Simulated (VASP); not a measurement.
## LaSbTe: electronic free energy of the static lattice less the lowest against volume, fitted and tested on a withheld row

System: LaSbTe, 2 La, 2 Sb and 2 Te in the cell, space group P4/nmm. From the study “LaSbTe with LDA: from relaxation to properties”.

Method: LDA; plane waves and PAW (La, Sb, Te) (VASP 6.6.1). Settings shared by all rows: PAW datasets (La, Sb, Te), PAW release LDA 64, 5×5×2 k-mesh, ENCUT 400 eV, ISMEAR 0, SIGMA 0.05 eV. Spin-orbit coupling is left out, and with elements this heavy it would split and shift bands near the Fermi level. The k-sampling is coarse for a metal, so the Fermi level, pressures and the shape of the cell carry errors. No search among competing phases was made, and a listed structure need not be the one stable at ambient conditions. All values are for a static lattice at zero temperature.

Each row is one run; the cell is scaled evenly and the fractional positions agree within 0.0002.

The table, with one value held back:

```csv
volume (Å³/atom),electronic free energy of the static lattice less the lowest (meV/atom)
27.591,24.50
28.178,10.57
28.765,?
29.352,0.00
29.939,2.27
30.526,8.91
31.113,19.49
```

Q: Choose a law, fit it, and give the withheld electronic free energy of the static lattice less the lowest (volume = 28.765 Å³/atom).

**Law.** Energy against volume follows the Birch–Murnaghan form, which is a polynomial in the Eulerian strain: third order, a cubic in t = (V/29.352)^(−2/3) − 1. In symbols, E = c0 + c1 t + c2 t² + c3 t³, with electronic free energy of the static lattice less the lowest in meV/atom.

**Fit.** Least squares on 6 rows gives c0 = 0.0068791, c1 = 6.0602, c2 = 13624.5 and c3 = 1078.42.

```csv
volume (Å³/atom),t,computed,fit,computed − fit
27.591,0.04211,24.50,24.502,-0.002
28.178,0.027586,10.57,10.565,0.005
29.352,0,0.00,0.007,-0.007
29.939,-0.013114,2.27,2.268,0.002
30.526,-0.025807,8.91,8.906,0.004
31.113,-0.038099,19.49,19.492,-0.002
```

The slope vanishes at t = -2.22e-4, so the minimum lies at V = 29.352 × (1 + t)^(−3/2) = 29.36 Å³/atom. There B = V d²E/dV² = (4/9)(1 + t)² (d²E/dt²) / V = 66.1 GPa.

Shape and fractional positions are held, so this modulus can lie above that of a cell free to relax.

**Prediction.** At volume = 28.765 Å³/atom, t = 0.013559, so the law predicts 2.596 meV/atom. The computed value is 2.59 meV/atom, within one unit of its last digit of the prediction. The row lies between fitted rows, so this is an interpolation. The miss is of the size of the rounding of the printed values.

Wall times in the study that this comes from, which may hold more runs than are used here (VASP, SCF, LDA, LaSbTe, 6 atoms, k-mesh 5×5×2, cutoff 400 eV): 7 runs, 10 to 12 s each, on 4 MPI ranks of AMD EPYC 7R43 (Zen 3), shared host.

[Lines on the potential files, build, host, timing and source positions are cut from VASP's logs without a mark.]

[Logs are printed without paths, hosts, clocks, repeated set-up lines and the standing remarks that a program may print on its own settings, such as how far it seeks lower states.]

[Hosts, paths, dates, database ids (printed as entryN), source tags and the programs' standing remarks are cut or masked in the printed files.]

[A measured line is paired with the nearest computed mode of its activity, which favours agreement.]

[In band tables of VASP the shares of atoms and orbitals are scaled to a sum of 1 inside the atoms' spheres.]
